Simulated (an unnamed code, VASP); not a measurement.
# NaCdCl3: VASP beside the unnamed code, part 2 of 2

One calculation is typed for both programs; each brings its own data sets. How far apart do they land? The two relaxations start from unlike cells of this crystal (the structure described is the unnamed code's start), so only their ends are compared.

VASP 6.6.1 and the unnamed code.

So far: The structure; the unnamed code: relaxation of cell and atoms, RPBE; VASP: relaxation of cell and atoms, RPBE.

The structure was built from a prototype and need not be the compound's stable phase.

### 3. VASP: relaxation of cell and atoms, RPBE (continued)

Level of this step: RPBE; plane waves and PAW (Cd, Cl, Na_pv) (VASP).

Numbers of over 12 decimals in the logs are rounded to 6 here.

Parts of OUTCAR (step 3):

```text
ion  position               nearest neighbor table
   1  0.500  0.500  0.500-   2 2.65   3 2.65   4 2.65   4 2.65   3 2.65   2 2.65
   2  0.000  0.500  0.500-   1 2.65   1 2.65
   3  0.500  0.000  0.500-   1 2.65   1 2.65
   4  0.500  0.500  0.000-   1 2.65   1 2.65
   5  0.000  0.000  0.000-

  LATTYP: Found a simple cubic cell.
 ALAT       =     5.3024963198

 Subroutine GETGRP returns: Found 48 space group operations
 (whereof 48 operations were pure point group operations)

The static configuration has the point symmetry O_h .

 Found     10 irreducible k-points:

   k-points           NKPTS =     10   k-points in BZ     NKDIM =     10   number of bands    NBANDS=     26

   dimension x,y,z NGX =    40 NGY =   40 NGZ =   40
   dimension x,y,z NGXF=    80 NGYF=   80 NGZF=   80

   ENCUT  =  500.0 eV  36.75 Ry    6.06 a.u.   9.67  9.67  9.67*2*pi/ulx,y,z

   NELECT =      40.0000    total number of electrons

 k-points in reciprocal lattice and weights: Automatic mesh
   0.00000000  0.00000000  0.00000000       0.008
   0.20000000  0.00000000  0.00000000       0.048
   0.40000000  0.00000000  0.00000000       0.048
   0.20000000  0.20000000  0.00000000       0.096
   0.40000000  0.20000000  0.00000000       0.192
   0.40000000  0.40000000  0.00000000       0.096
   0.20000000  0.20000000  0.20000000       0.064
   0.40000000  0.20000000  0.20000000       0.192
   0.40000000  0.40000000  0.20000000       0.192
   0.40000000  0.40000000  0.40000000       0.064

 average (electrostatic) potential at core
       1 -40.9024       2 -94.4894       3 -94.4894       4 -94.4894       5 -50.2594

 E-fermi :  -0.0751

 k-point     1 :       0.0000    0.0000    0.0000
  band No.  band energies     occupation
    ...
     16      -1.7052      2.00000
     17      -1.7052      2.00000
     18      -1.6025      2.00000
     19      -1.6025      2.00000
     20      -1.6025      2.00000
     21       0.8419      0.00000
     22       3.0747      0.00000
     23       7.3431      0.00000
     24       7.3431      0.00000
     25       8.2827      0.00000
    ...

 k-point     2 :       0.2000    0.0000    0.0000
  band No.  band energies     occupation
    ...
     16      -1.7466      2.00000
     17      -1.7403      2.00000
     18      -1.7403      2.00000
     19      -1.6257      2.00000
     20      -1.6257      2.00000
     21       1.5721      0.00000
     22       3.4091      0.00000
     23       6.8680      0.00000
     24       7.7319      0.00000
     25       8.0101      0.00000
    ...

 k-point     3 :       0.4000    0.0000    0.0000
  band No.  band energies     occupation
    ...
     16      -1.8342      2.00000
     17      -1.8342      2.00000
     18      -1.8116      2.00000
     19      -1.6359      2.00000
     20      -1.6359      2.00000
     21       2.9567      0.00000
     22       4.1907      0.00000
     23       5.8700      0.00000
     24       7.7587      0.00000
     25       7.7587      0.00000
    ...

  Total        0.0056133      0.0056133      0.0056133      0.0000000      0.0000000      0.0000000
  in kB        0.0600435      0.0600435      0.0600435      0.0000000      0.0000000      0.0000000
  external PRESSURE =       0.0600435 kB  Pullay stress =       0.0000000 kB

  energy-cutoff  :      500.00
  volume of cell :      149.78
      direct lattice vectors                 reciprocal lattice vectors
     5.310721957 -0.000000000 -0.000000000     0.188298316 -0.000000000 -0.000000000
     0.000000000  5.310721957 -0.000000000     0.000000000  0.188298316 -0.000000000
     0.000000000  0.000000000  5.310721957     0.000000000  0.000000000  0.188298316

 POSITION                                       TOTAL-FORCE (eV/Angst)
 -----------------------------------------------------------------------------------
      2.65536      2.65536      2.65536         0.000000     -0.000000      0.000000
      0.00000      2.65536      2.65536        -0.000000      0.000000      0.000000
      2.65536      0.00000      2.65536         0.000000      0.000000      0.000000
      2.65536      2.65536     -0.00000         0.000000      0.000000      0.000000
      0.00000      0.00000      0.00000        -0.000000     -0.000000      0.000000
 -----------------------------------------------------------------------------------
    total drift:                                0.000000      0.000000     -0.000000

  FREE ENERGIE OF THE ION-ELECTRON SYSTEM (eV)
  ---------------------------------------------------
  free  energy   TOTEN  =       -12.6395982862 eV

  energy  without entropy=      -12.6395982857  energy(sigma->0) =      -12.63959829

 reached required accuracy - stopping structural energy minimisation

 total charge
# of ion       s       p       d       tot
------------------------------------------
    1        0.307   0.212   9.624  10.143
    2        1.600   3.553   0.000   5.153
    3        1.600   3.553   0.000   5.153
    4        1.600   3.553   0.000   5.153
    5        0.009   5.945   0.000   5.954
--------------------------------------------------
tot          5.115  16.817   9.624  31.557

[... 3 further parts left out ...]
```

CONTCAR:

```
NaCdCl3
   1.00000000000000
     5.3107219569359776   -0.0000000000000000   -0.0000000000000000
     0.0000000000000000    5.3107219569359776   -0.0000000000000000
     0.0000000000000000    0.0000000000000000    5.3107219569359776
  Cd              Cl              Na
     1     3     1
Direct
     0.5000000000000000    0.5000000000000000    0.5000000000000000
     0.0000000000000000    0.5000000000000000    0.5000000000000000
     0.5000000000000000    0.0000000000000000    0.5000000000000000
     0.5000000000000000    0.5000000000000000    0.0000000000000000
     0.0000000000000000    0.0000000000000000    0.0000000000000000
```

### 4. Differences

Known differences besides the potentials themselves: the data sets hold 50 valence electrons in the unnamed code (on its default PAW (the set named soft_2) files) and 40 in VASP; the cutoff is 420 eV in the unnamed code and 500 eV in VASP; the unnamed code makes its cores anew for this functional, VASP keeps those of its PBE data sets; the unnamed code adds a Pulay correction to the stress that steers its cell, VASP none. Total energies have different zeros and are not compared.

Both answers:

| quantity | unnamed code | VASP | difference |
| --- | --- | --- | --- |
| volume (Å³) | 149.45 | 149.78 | -0.22 % |
| edge a after relaxation, in the typed setting (Å) | 5.307 | 5.311 | -0.07 % |

### 5. Results

```yaml
difference_in_volume_relaxation_of_cell_and_atoms_rpbe: -0.22 %
```

What this shows: The difference in volume is -0.22 % (relaxation of cell and atoms, RPBE), within the 1.2 % picked in this series as the mark of a large difference, as far as the stopping tolerances let one tell. The data sets hold unlike numbers of valence electrons (50 in the unnamed code and 40 in VASP), so part of the differences may come from the potentials. How closely two codes agree says nothing of how well the functional describes the real material.

Wall times of the underlying runs (cell relaxation, RPBE, NaCdCl3, 5 atoms, k-mesh 5×5×5), on shared hosts:

| program | cutoff | hardware | wall time |
| --- | --- | --- | --- |
| VASP | 500 eV | 2 MPI ranks of Intel Xeon Platinum 8488C (Sapphire Rapids) | not given |
| unnamed code | 420 eV | 1 thread of Arm Neoverse V2 | 16 s |

[Lines on the potential files, build, host, timing and source positions are cut from VASP's logs without a mark.]

[Logs are printed without paths, hosts, clocks, repeated set-up lines and the standing remarks that a program may print on its own settings, such as how far it seeks lower states.]

[Hosts, paths, dates, database ids (printed as entryN), source tags and the programs' standing remarks are cut or masked in the printed files.]

[VASP runs that did not converge can be left out without a line of their own.]
